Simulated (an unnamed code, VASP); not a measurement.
# Cross-check of GaSb between VASP and the unnamed code

Wanted: the spread between two codes on one cell, functional and k mesh. The cell is taken from a series of runs on this material, whose earlier steps may have relaxed, scaled, displaced or heated it; both programs get it as it stands.

Program: the unnamed code. Level of theory: plane waves, with VASP 6.6.1 beside it; PBE. Results are calculated unless marked as measured.

## 1. The structure

The structure is cubic, space group F-43m (No. 216). Conventional cell: a = 6.245 Å, b = 6.245 Å, c = 6.245 Å, α = 90.00°, β = 90.00°, γ = 90.00°. Nearest to Ga lie 4 Sb at 2.70 Å. Nearest to Sb lie 4 Ga at 2.70 Å. Farther neighbours are not listed.

## 2. VASP: zone-centre phonons, PBE

Second derivatives magnify differences that forces hide, and they need a tight electronic threshold.

Lines of VASP's logs that name or quote its potential files are left out.

File INCAR:

```
SYSTEM = GaSb
PREC = Accurate
ENCUT = 500
EDIFF = 1E-08
NELM = 120
ISMEAR = 1
SIGMA = 0.2
LREAL = .FALSE.
ALGO = Normal
GGA = PE
NBANDS = 15
LORBIT = 11
LWAVE = .FALSE.
LCHARG = .FALSE.
ISIF = 2
IBRION = 8
LASPH = .TRUE.
GGA_COMPAT = .FALSE.
KPAR = 2
```

File POSCAR:

```
GaSb
1.0
    0.0000000000      3.1223782033      3.1223782033
    3.1223782033      0.0000000000      3.1223782033
    3.1223782033      3.1223782033      0.0000000000
Ga Sb
1 1
Direct
    0.0000000000      0.0000000000      0.0000000000
    0.2500000000      0.2500000000      0.2500000000
```

File KPOINTS:

```
Automatic mesh
0
Gamma
12 12 12
0 0 0
```

The projector-augmented-wave data sets are Ga_d and Sb (PBE family, release 64).

Run with:

```
> mpirun -np 2 vasp_std
```

Numbers of over 12 decimals in the logs are rounded to 6 here.

Output:

```text
[banner, memory and clock lines left out]
running    2 mpi-ranks, on    1 nodes
 distrk:  each k-point on    1 cores,    2 groups
 distr:  one band on    1 cores,    1 groups

 POSCAR found type information on POSCAR GaSb
 POSCAR found :  2 types and       2 ions
 LDA part: xc-table for (Slater+PW92), standard interpolation
 POSCAR, INCAR and KPOINTS ok, starting setup
 FFT: planning ... GRIDC
 FFT: planning ... GRID_SOFT
 FFT: planning ... GRID
 WAVECAR not read
 entering main loop
       N       E                     dE             d eps       ncg     rms          rms(c)
DAV:   1     0.799322441324E+02    0.79932E+02   -0.84393E+03  2200   0.141E+03
DAV:   2    -0.126897141843E+01   -0.81201E+02   -0.78392E+02  2447   0.297E+02
DAV:   3    -0.730580063161E+01   -0.60368E+01   -0.60125E+01  2636   0.669E+01
DAV:   4    -0.741431258679E+01   -0.10851E+00   -0.10849E+00  2605   0.995E+00
DAV:   5    -0.741691319438E+01   -0.26006E-02   -0.26005E-02  2837   0.136E+00    0.294E+00
DAV:   6    -0.737972340409E+01    0.37190E-01   -0.64179E-02  3062   0.396E+00    0.175E+00
DAV:   7    -0.736975967732E+01    0.99637E-02   -0.33954E-02  2552   0.154E+00    0.333E-01
DAV:   8    -0.737070899308E+01   -0.94932E-03   -0.42729E-03  2820   0.771E-01    0.675E-02
DAV:   9    -0.737119163764E+01   -0.48264E-03   -0.63972E-04  2475   0.209E-01    0.312E-02
DAV:  10    -0.737124520130E+01   -0.53564E-04   -0.56168E-05  2622   0.450E-02    0.881E-03
DAV:  11    -0.737126082701E+01   -0.15626E-04   -0.24344E-05  2482   0.366E-02    0.501E-03
DAV:  12    -0.737126193613E+01   -0.11091E-05   -0.17264E-06  2734   0.832E-03    0.126E-03
DAV:  13    -0.737126170392E+01    0.23221E-06   -0.84199E-08  2610   0.300E-03    0.160E-04
DAV:  14    -0.737126174095E+01   -0.37028E-07   -0.14525E-08  2524   0.823E-04    0.647E-05
DAV:  15    -0.737126174704E+01   -0.60913E-08   -0.59651E-10  1969   0.179E-04
   1 F= -.73712617E+01 E0= -.73714446E+01  d E =0.548551E-03
 Linear response reoptimize wavefunctions to high precision
DAV:   1    -0.737126174731E+01   -0.26921E-09   -0.98909E-11  2032   0.968E-05
DAV:   2    -0.737126174732E+01   -0.14552E-10   -0.24797E-11  1395   0.486E-05
 Linear response DOF=           2
 Linear response progress:
  Degree of freedom:   1/  2
       N       E                     dE             d eps       ncg     rms          rms(c)
RMM:   1    -0.165271867254E+00   -0.16527E+00    0.60177E-02 10460   0.786E+00
RMM:   2    -0.164446682195E+00    0.82519E-03   -0.26659E-02 15600   0.132E+00    0.375E-02
RMM:   3    -0.164495188575E+00   -0.48506E-04   -0.32356E-03 16237   0.421E-01    0.240E-02
RMM:   4    -0.164409688276E+00    0.85500E-04   -0.16251E-03 17703   0.200E-01    0.119E-02
RMM:   5    -0.164402000148E+00    0.76881E-05   -0.10378E-04 17204   0.562E-02    0.437E-03
RMM:   6    -0.164415038717E+00   -0.13039E-04   -0.41374E-05 17289   0.252E-02    0.477E-04
RMM:   7    -0.164410976707E+00    0.40620E-05   -0.10915E-05 17266   0.110E-02    0.539E-04
RMM:   8    -0.164416492054E+00   -0.55153E-05   -0.70319E-06 17130   0.515E-03    0.844E-05
RMM:   9    -0.164416949798E+00   -0.45774E-06    0.43879E-07 17354   0.239E-03    0.942E-05
RMM:  10    -0.164418402001E+00   -0.14522E-05    0.90816E-08 17204   0.118E-03    0.190E-05
RMM:  11    -0.164418194761E+00    0.20724E-06   -0.61418E-07 16933   0.601E-04    0.322E-05
RMM:  12    -0.164418285025E+00   -0.90263E-07    0.17802E-07 17692   0.302E-04    0.183E-05
RMM:  13    -0.164418482472E+00   -0.19745E-06    0.19046E-07 17150   0.156E-04    0.477E-06
RMM:  14    -0.164418490653E+00   -0.81816E-08    0.99766E-09 17531   0.840E-05    0.713E-06
 first order change of Fermi-energy  -0.57633E-05
 force on displaced ion       1 direction 1 :  -6.922   0.000   0.000
 Linear response progress:
  Degree of freedom:   2/  2
       N       E                     dE             d eps       ncg     rms          rms(c)
RMM:   1    -0.278241511704E-01   -0.27824E-01    0.14222E-02 16868   0.125E+00
RMM:   2    -0.257111291189E-01    0.21130E-02   -0.29454E-03 15395   0.332E-01    0.624E-02
RMM:   3    -0.256731654419E-01    0.37964E-04   -0.15854E-04 16995   0.906E-02    0.349E-02
RMM:   4    -0.257377289918E-01   -0.64564E-04   -0.30447E-05 17124   0.423E-02    0.451E-03
RMM:   5    -0.257531651821E-01   -0.15436E-04   -0.44084E-06 17960   0.142E-02    0.284E-03
RMM:   6    -0.257489566699E-01    0.42085E-05   -0.14754E-06 16438   0.483E-03    0.794E-04
RMM:   7    -0.257475399841E-01    0.14167E-05   -0.21953E-07 17372   0.166E-03    0.184E-04
RMM:   8    -0.257467266585E-01    0.81333E-06    0.23999E-08 16782   0.586E-04    0.450E-05
RMM:   9    -0.257468050513E-01   -0.78393E-07   -0.14016E-10 17011   0.207E-04    0.185E-05
RMM:  10    -0.257468750618E-01   -0.70010E-07    0.64048E-09 16506   0.785E-05    0.234E-06
RMM:  11    -0.257468711502E-01    0.39116E-08    0.24242E-09 17695   0.293E-05    0.330E-06
 first order change of Fermi-energy   0.22269E-03
 force on displaced ion       2 direction 1 :  -6.883   0.000   0.000
 Linear response finished
```

Parts of OUTCAR (step 2):

```text
ion  position               nearest neighbor table
   1  0.000  0.000  0.000-   2 2.70   2 2.70   2 2.70   2 2.70
   2  0.250  0.250  0.250-   1 2.70   1 2.70   1 2.70   1 2.70

  LATTYP: Found a face centered cubic cell.
 ALAT       =     6.2447564066

 Subroutine GETGRP returns: Found 24 space group operations
 (whereof 24 operations were pure point group operations)

The static configuration has the point symmetry T_d .

 Found     72 irreducible k-points:

   k-points           NKPTS =     72   k-points in BZ     NKDIM =     72   number of bands    NBANDS=     15

   dimension x,y,z NGX =    32 NGY =   32 NGZ =   32
   dimension x,y,z NGXF=    64 NGYF=   64 NGZF=   64

   ENCUT  =  500.0 eV  36.75 Ry    6.06 a.u.   8.05  8.05  8.05*2*pi/ulx,y,z

   NELECT =      18.0000    total number of electrons

 k-points in reciprocal lattice and weights: Automatic mesh
   0.00000000  0.00000000  0.00000000       0.001
   0.08333333  0.00000000  0.00000000       0.005
   0.16666667  0.00000000  0.00000000       0.005
   0.25000000  0.00000000  0.00000000       0.005
   0.33333333  0.00000000  0.00000000       0.005
   0.41666667  0.00000000  0.00000000       0.005
   0.50000000  0.00000000  0.00000000       0.002
   0.08333333  0.08333333  0.00000000       0.003
   0.16666667  0.08333333  0.00000000       0.014
[...]
-0.33333333  0.50000000  0.16666667       0.007
  -0.25000000  0.50000000  0.25000000       0.003

 average (electrostatic) potential at core
       1 -66.2217       2 -88.2130

  Total       -0.2234970     -0.2234970     -0.2234970      0.0000000     -0.0000000     -0.0000000
  in kB       -5.8816050     -5.8816050     -5.8816050      0.0000000     -0.0000000     -0.0000000
  external PRESSURE =      -5.8816050 kB  Pullay stress =       0.0000000 kB

  energy-cutoff  :      500.00
  volume of cell :       60.88
      direct lattice vectors                 reciprocal lattice vectors
     0.000000000  3.122378203  3.122378203    -0.160134349  0.160134349  0.160134349
     3.122378203  0.000000000  3.122378203     0.160134349 -0.160134349  0.160134349
     3.122378203  3.122378203  0.000000000     0.160134349  0.160134349 -0.160134349

 POSITION                                       TOTAL-FORCE (eV/Angst)
 -----------------------------------------------------------------------------------
      0.00000      0.00000      0.00000         0.000000      0.000000      0.000000
      1.56119      1.56119      1.56119        -0.000000     -0.000000     -0.000000
 -----------------------------------------------------------------------------------
    total drift:                                0.000001      0.000001      0.000001

 Eigenvectors and eigenvalues of the dynamical matrix
 ----------------------------------------------------

   1 f  =    6.171080 THz    38.774038 2PiTHz  205.845064 cm-1    25.521524 meV
             X         Y         Z           dx          dy          dz
      0.000000  0.000000  0.000000     0.798233   -0.000000    0.000000
      1.561189  1.561189  1.561189    -0.602349    0.000000    0.000000

   2 f  =    6.171080 THz    38.774038 2PiTHz  205.845064 cm-1    25.521524 meV
             X         Y         Z           dx          dy          dz
      0.000000  0.000000  0.000000     0.000000    0.798233    0.000000
      1.561189  1.561189  1.561189    -0.000000   -0.602349    0.000000

   3 f  =    6.171080 THz    38.774038 2PiTHz  205.845064 cm-1    25.521524 meV
             X         Y         Z           dx          dy          dz
      0.000000  0.000000  0.000000     0.000000    0.000000    0.798233
      1.561189  1.561189  1.561189     0.000000    0.000000   -0.602349

   4 f/i=    0.008439 THz     0.053022 2PiTHz    0.281484 cm-1     0.034900 meV
             X         Y         Z           dx          dy          dz
      0.000000  0.000000  0.000000    -0.505161   -0.328081    0.000000
      1.561189  1.561189  1.561189    -0.669438   -0.434773    0.000000

   5 f/i=    0.008439 THz     0.053022 2PiTHz    0.281484 cm-1     0.034900 meV
             X         Y         Z           dx          dy          dz
      0.000000  0.000000  0.000000     0.000000    0.000000   -0.602349
      1.561189  1.561189  1.561189     0.000000    0.000000   -0.798233

   6 f/i=    0.008439 THz     0.053022 2PiTHz    0.281484 cm-1     0.034900 meV
             X         Y         Z           dx          dy          dz
      0.000000  0.000000  0.000000     0.328081   -0.505161    0.000000
      1.561189  1.561189  1.561189     0.434773   -0.669438    0.000000

 ELASTIC MODULI CONTR FROM IONIC RELAXATION (kBar)
 Direction    XX          YY          ZZ          XY          YZ          ZX
 --------------------------------------------------------------------------------
 XX          -0.0000      0.0000      0.0000     -0.0000      0.0000     -0.0000
 YY           0.0000     -0.0000     -0.0000     -0.0000     -0.0000     -0.0000
 ZZ           0.0000     -0.0000     -0.0000      0.0000     -0.0000     -0.0000
 XY          -0.0000     -0.0000      0.0000   -111.9506      0.0000      0.0000
 YZ           0.0000     -0.0000     -0.0000      0.0000   -111.9506      0.0000
 ZX          -0.0000     -0.0000     -0.0000      0.0000      0.0000   -111.9506
 --------------------------------------------------------------------------------
```

(Continued in part 2 of 2.)

[Lines on the potential files, build, host, timing and source positions are cut from VASP's logs without a mark.]

[Logs are printed without paths, hosts, clocks, repeated set-up lines and the standing remarks that a program may print on its own settings, such as how far it seeks lower states.]

[Hosts, paths, dates, database ids (printed as entryN), source tags and the programs' standing remarks are cut or masked in the printed files.]

[VASP runs that did not converge can be left out without a line of their own.]
